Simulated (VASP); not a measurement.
# SbAs (R-3m) in VASP: further runs, part 2 of 3

VASP 6.6.1. Earlier steps stand in the parts before.

### Step 4. Single point, PBEsol (strain -0.0100 x Voigt [1, 1, 0, 0, 0, 0])

INCAR reads:

```
SYSTEM = SbAs
ALGO = Normal
EDIFF = 1E-7
ENCUT = 520
GGA = PS
ISIF = 2
ISMEAR = 0
LASPH = .True.
LCHARG = .False.
LREAL = .False.
LWAVE = .False.
NBANDS = 12
NELM = 60
PREC = Accurate
SIGMA = 0.15
```

KPOINTS reads:

```
k-points
0
Gamma
  12 12 12
  0 0 0
```

POSCAR reads:

```
SbAs
1.0
    1.9926213719      1.1504404854      3.6123300000
   -1.9926213719      1.1504404854      3.6123300000
    0.0000000000     -2.3008809709      3.6123300000
Sb As
1 1
Direct
    0.5000000000      0.5000000000      0.5000000000
    0.0000000000      0.0000000000      0.0000000000
```

Potentials or basis: VASP PAW PBE potentials, release 64 (Sb, As).

The run is started by

```sh
cat potpaw_PBE.64/Sb/POTCAR potpaw_PBE.64/As/POTCAR > POTCAR
mpirun -np 1 vasp_std > vasp.out
```

OUTCAR:

```text
SYSTEM = SbAs
   EDIFF = 1E-7
   ENCUT = 520
   GGA = PS
   ISIF = 2
   ISMEAR = 0
   LASPH = .True.
   LREAL = .False.
   NELM = 60
   PREC = Accurate

 ion  position               nearest neighbor table
   1  0.500  0.500  0.500-   2 2.93   2 2.93   2 2.93   2 2.93   2 2.93   2 2.93
   2  0.000  0.000  0.000-   1 2.93   1 2.93   1 2.93   1 2.93   1 2.93   1 2.93

  LATTYP: Found a trigonal (rhomboedric) cell.
 ALAT       =     4.2828706811
 COS(alpha) =     0.5670780150

  Lattice vectors:

 A1 = (   1.9926213719,   1.1504404854,   3.6123300000)
 A2 = (  -1.9926213719,   1.1504404854,   3.6123300000)
 A3 = (   0.0000000000,  -2.3008809709,   3.6123300000)

Analysis of symmetry for initial positions (statically):
=====================================================================
 Subroutine PRICEL returns:
 Original cell was already a primitive cell.

 Routine SETGRP: Setting up the symmetry group for a
 trigonal (rhombohedral) supercell.

 Subroutine GETGRP returns: Found 12 space group operations
 (whereof 12 operations were pure point group operations)
 out of a pool of 12 trial point group operations.

The static configuration has the point symmetry D_3d.

Analysis of symmetry for dynamics (positions and initial velocities):
=====================================================================
 Subroutine PRICEL returns:
 Original cell was already a primitive cell.

 Routine SETGRP: Setting up the symmetry group for a
 trigonal (rhombohedral) supercell.

 Subroutine GETGRP returns: Found 12 space group operations
 (whereof 12 operations were pure point group operations)
 out of a pool of 12 trial point group operations.

The dynamic configuration has the point symmetry D_3d.

 Subroutine INISYM returns: Found 12 space group operations
 (whereof 12 operations are pure point group operations),
 and found     1 'primitive' translations

----------------------------------------------------------------------------------------

                                     Primitive cell

  volume of cell :      49.6853

  direct lattice vectors                    reciprocal lattice vectors
     1.992621372  1.150440485  3.612330000     0.250925744  0.144872046  0.092276545
    -1.992621372  1.150440485  3.612330000    -0.250925744  0.144872046  0.092276545
     0.000000000 -2.300880971  3.612330000     0.000000000 -0.289744092  0.092276545

  length of vectors
     4.282870681  4.282870681  4.282870681     0.304083211  0.304083211  0.304083211

  position of ions in fractional coordinates (direct lattice)
     0.500000000  0.500000000  0.500000000
     0.000000000  0.000000000  0.000000000

  ion indices of the primitive-cell ions
   primitive index   ion index
                 1           1
                 2           2

----------------------------------------------------------------------------------------

 KPOINTS: k-points

Automatic generation of k-mesh.
 Grid dimensions read from file:
 generate k-points for:   12   12   12

 Generating k-lattice:

  Cartesian coordinates                     Fractional coordinates (reciprocal lattice)
[... 40 lines left out ...]
 -0.416667  0.166667 -0.000000     12.000000
 [... further k-points ...]
   k-points           NKPTS =    189   k-points in BZ     NKDIM =    189   number of bands    NBANDS=     12
   number of dos      NEDOS =    301   number of ions     NIONS =      2
   total plane-waves  NPLWV =  32768
   dimension x,y,z NGX =    32 NGY =   32 NGZ =   32
   dimension x,y,z NGXF=    64 NGYF=   64 NGZF=   64
   ions per type =               1   1
   NGX,Y,Z   is equivalent  to a cutoff of  12.42, 12.42, 12.42 a.u.
   NGXF,Y,Z  is equivalent  to a cutoff of  24.84, 24.84, 24.84 a.u.
 SYSTEM =  SbAs
   PREC   = accura    normal or accurate (medium, high low for compatibility)
   ISTART =      0    job   : 0-new  1-cont  2-samecut
   ICHARG =      2    charge: 1-file 2-atom 10-const
   ISPIN  =      1    spin polarized calculation?
   LNONCOLLINEAR =      F non collinear calculations
   LSORBIT =      F    spin-orbit coupling
   LASPH  =      T    aspherical Exc in radial PAW
   ENCUT  =  520.0 eV  38.22 Ry    6.18 a.u.   7.96  7.96  7.96*2*pi/ulx,y,z
   NELM   =     60;   NELMIN=  2; NELMDL= -5     # of ELM steps
   EDIFF  = 0.1E-06   stopping-criterion for ELM
   LREAL  =      F    real-space projection
   EDIFFG = 0.1E-05   stopping-criterion for IOM
   NSW    =      0    number of steps for IOM
   IBRION =     -1    ionic relax: 0-MD 1-quasi-New 2-CG
   NFREE  =      0    steps in history (QN), initial steepest desc. (CG)
   ISIF   =      2    stress and relaxation
   ISYM   =      2    0-nonsym 1-usesym 2-fastsym
   POTIM  = 0.5000    time-step for ionic-motion
   TEBEG  =    0.0;   TEEND  =   0.0 temperature during run
   PSTRESS=    0.0 pullay stress
   NELECT =      10.0000    total number of electrons
   NUPDOWN=      -1.0000    fix difference up-down
   EMIN   =  10.00;   EMAX   =-10.00  energy-range for DOS
   EFERMI =   0.00;   METHOD = LEGACY
   ISMEAR =     0;   SIGMA  =   0.15  broadening in eV -4-tet -1-fermi 0-gaus
   EFERMI_NEDOS =   21; number of points for ismear=-14 and -15
   IALGO  =     38    algorithm
   IMIX   =      4    mixing-type and parameters
     AMIX     =   0.40;   BMIX     =  1.00
     AMIX_MAG =   1.60;   BMIX_MAG =  1.00
  volume/ion in A,a.u.               =      24.84       167.65
  Fermi-wavevector in a.u.,A,eV,Ry     =   0.959398  1.813000 12.523417  0.920445
  Thomas-Fermi vector in A             =   2.088591
   LORBIT       =      0    0 simple, 1 ext, 2 COOP (PROOUT), +10 PAW based schemes
   GGA     = PS    functional components
   LHFCALC =     F    Hartree Fock is set to
   AEXX    =    0.0000 exact exchange contribution
   IVDW    =     0    specifies the selected vdW correction
   LEPSILON=     F    determine dielectric tensor
   LRPA    =     F    only Hartree local field effects (RPA)
 non-spin polarized calculation
 Gauss-broadening in eV      SIGMA  =   0.15
  energy-cutoff  :      520.00
  volume of cell :       49.69
 maximum number of plane-waves:      1367
   NGX = 15   NGY = 15   NGZ = 15

 number of electron      10.0000001 magnetization

 Free energy of the ion-electron system (eV)
  ---------------------------------------------------
  ext. energy  EPLUGINS =         0.00000000
  ---------------------------------------------------
  free energy    TOTEN  =        -9.56720497 eV

  energy without entropy =       -9.55779663  energy(sigma->0) =       -9.56250080

 E-fermi :   6.4753     XC(G=0): -10.0918

 val. band max:        6.4732573236   @ k =  -0.2500   0.5000   0.2500
 cond. band min:       6.4879513606   @ k =   0.5000   0.4167   0.4167
 fundamental gap:      0.0146940371
 Fermi energy:         6.4753249184

 k-point     1 :       0.0000    0.0000    0.0000
  band No.  band energies     occupation
      1      -7.0428      2.00000
      2       1.3987      2.00000
      3       3.8938      2.00000
      4       5.2400      2.00000
      5       5.2400      2.00000
      6      10.0975      0.00000
      7      10.0975      0.00000
      8      10.5744      0.00000
      9      11.1078      0.00000
     10      12.3538      0.00000
     11      12.3538      0.00000
     12      14.2565      0.00000
[... 331 lines left out ...]
 k-point    24 :      -0.4167    0.1667   -0.0000
  band No.  band energies     occupation
      1      -4.4332      2.00000
      2      -3.1115      2.00000
      3       2.9685      2.00000
      4       4.1748      2.00000
      5       4.8084      2.00000
      6       7.0938      0.00000
      7       8.0206      0.00000
      8      10.1752      0.00000
      9      13.7446      0.00000
     10      15.0076      0.00000
     11      15.9071      0.00000
     12      17.3359      0.00000

 [... further k-points ...]

------------------------ aborting loop because EDIFF is reached ----------------------------------------

  FORCE on cell =-STRESS in cart. coord.  units (eV):
  Direction    XX          YY          ZZ          XY          YZ          ZX
  --------------------------------------------------------------------------------------
  -------------------------------------------------------------------------------------
  Total       -0.4733667     -0.4733667     -1.7084902      0.0000000      0.0000000      0.0000000
  in kB      -15.2644316    -15.2644315    -55.0928795      0.0000000      0.0000000      0.0000000
  external PRESSURE =     -28.5405809 kB  Pullay stress =       0.0000000 kB

 VOLUME and BASIS-vectors are now :
 -----------------------------------------------------------------------------
  energy-cutoff  :      520.00
  volume of cell :       49.69
      direct lattice vectors                 reciprocal lattice vectors
     1.992621372  1.150440485  3.612330000     0.250925744  0.144872046  0.092276545
    -1.992621372  1.150440485  3.612330000    -0.250925744  0.144872046  0.092276545
     0.000000000 -2.300880971  3.612330000     0.000000000 -0.289744092  0.092276545

 POSITION                                       TOTAL-FORCE (eV/Angst)
 -----------------------------------------------------------------------------------
      0.00000     -0.00000      5.41850        -0.000000      0.000000      0.000000
      0.00000      0.00000      0.00000         0.000000     -0.000000     -0.000000
 -----------------------------------------------------------------------------------
    total drift:                               -0.000000     -0.000000     -0.000000

  FREE ENERGIE OF THE ION-ELECTRON SYSTEM (eV)
  ---------------------------------------------------
  free  energy   TOTEN  =        -9.5672049655 eV

  energy  without entropy=       -9.5577966290  energy(sigma->0) =       -9.56250080
```

OSZICAR:

```text
N       E                     dE             d eps       ncg     rms          rms(c)
DAV:   1     0.240767770229E+02    0.24077E+02   -0.39344E+03  4536   0.688E+02
DAV:   2    -0.814277716541E+01   -0.32220E+02   -0.31094E+02  6272   0.105E+02
DAV:   3    -0.962526508457E+01   -0.14825E+01   -0.14680E+01  5588   0.217E+01
DAV:   4    -0.963619775137E+01   -0.10933E-01   -0.10910E-01  5184   0.222E+00
DAV:   5    -0.963628206498E+01   -0.84314E-04   -0.84313E-04  5616   0.220E-01    0.280E+00
DAV:   6    -0.956846426370E+01    0.67818E-01   -0.29627E-01  4908   0.167E+00    0.166E+00
DAV:   7    -0.956790512374E+01    0.55914E-03   -0.19540E-02  5612   0.707E-01    0.686E-01
DAV:   8    -0.956723499453E+01    0.67013E-03   -0.17813E-03  4912   0.191E-01    0.911E-02
DAV:   9    -0.956720568407E+01    0.29310E-04   -0.41148E-04  5164   0.865E-02    0.467E-02
DAV:  10    -0.956720460729E+01    0.10768E-05   -0.34251E-05  5288   0.334E-02    0.478E-03
DAV:  11    -0.956720522346E+01   -0.61617E-06   -0.13400E-06  5576   0.727E-03    0.232E-03
DAV:  12    -0.956720497041E+01    0.25305E-06   -0.54198E-08  4284   0.144E-03    0.161E-04
DAV:  13    -0.956720496548E+01    0.49282E-08   -0.29215E-09  2756   0.346E-04
   1 F= -.95672050E+01 E0= -.95625008E+01  d E =-.940834E-02
```

stdout:

```text
POSCAR found type information on POSCAR SbAs
 POSCAR found :  2 types and       2 ions
 scaLAPACK will be used
 -----------------------------------------------------------------------------
|                                                                             |
|                                                                             |
|     You enforced a specific xc type in the INCAR file but a different       |
|     I HOPE YOU KNOW WHAT YOU ARE DOING!                                     |
|                                                                             |
 -----------------------------------------------------------------------------

 LDA part: xc-table for (Slater+PW92), standard interpolation
 POSCAR, INCAR and KPOINTS ok, starting setup
 FFT: planning ... GRIDC
 FFT: planning ... GRID_SOFT
 FFT: planning ... GRID
 WAVECAR not read
 entering main loop
```

Run time: 2.1 min. Hardware: 1 thread of Intel Xeon 8259CL, shared host; peak memory 0.27 GiB.

Results:

```yaml
Free_energy: -9.5672 eV
Pressure: -2.9 GPa
Band_gap_on_the_k_mesh: zero (bands 5 and 6 overlap by 1.28 eV)
```

Levels at points of the mesh, in eV from the Fermi level:
```tsv
k point	band 1	band 2	band 3	band 4	band 5	band 6	band 7	band 8	band 9	band 10
(0.00, 0.00, 0.00)	-13.52	-5.08	-2.58	-1.24	-1.24	3.62	3.62	4.10	4.63	5.88
(0.50, 0.00, 0.00)	-11.04	-9.87	-1.35	-0.97	-0.79	-0.09	-0.04	0.48	8.27	8.54
(0.50, 0.50, 0.00)	-10.95	-7.79	-6.09	-4.19	-3.33	2.39	5.43	5.69	7.21	9.82
(0.50, 0.50, 0.50)	-11.36	-10.36	-0.45	-0.45	0.40	0.40	0.52	1.38	8.46	9.33
```

Caveat: the cell differs from its parent crystal (strain -0.0100 x Voigt [1, 1, 0, 0, 0, 0]); the PAW data sets were made with another functional, which shifts forces and pressure a little; spin-orbit coupling is left out, which moves the levels of the heavy elements.

(Continued in part 3 of 3.)
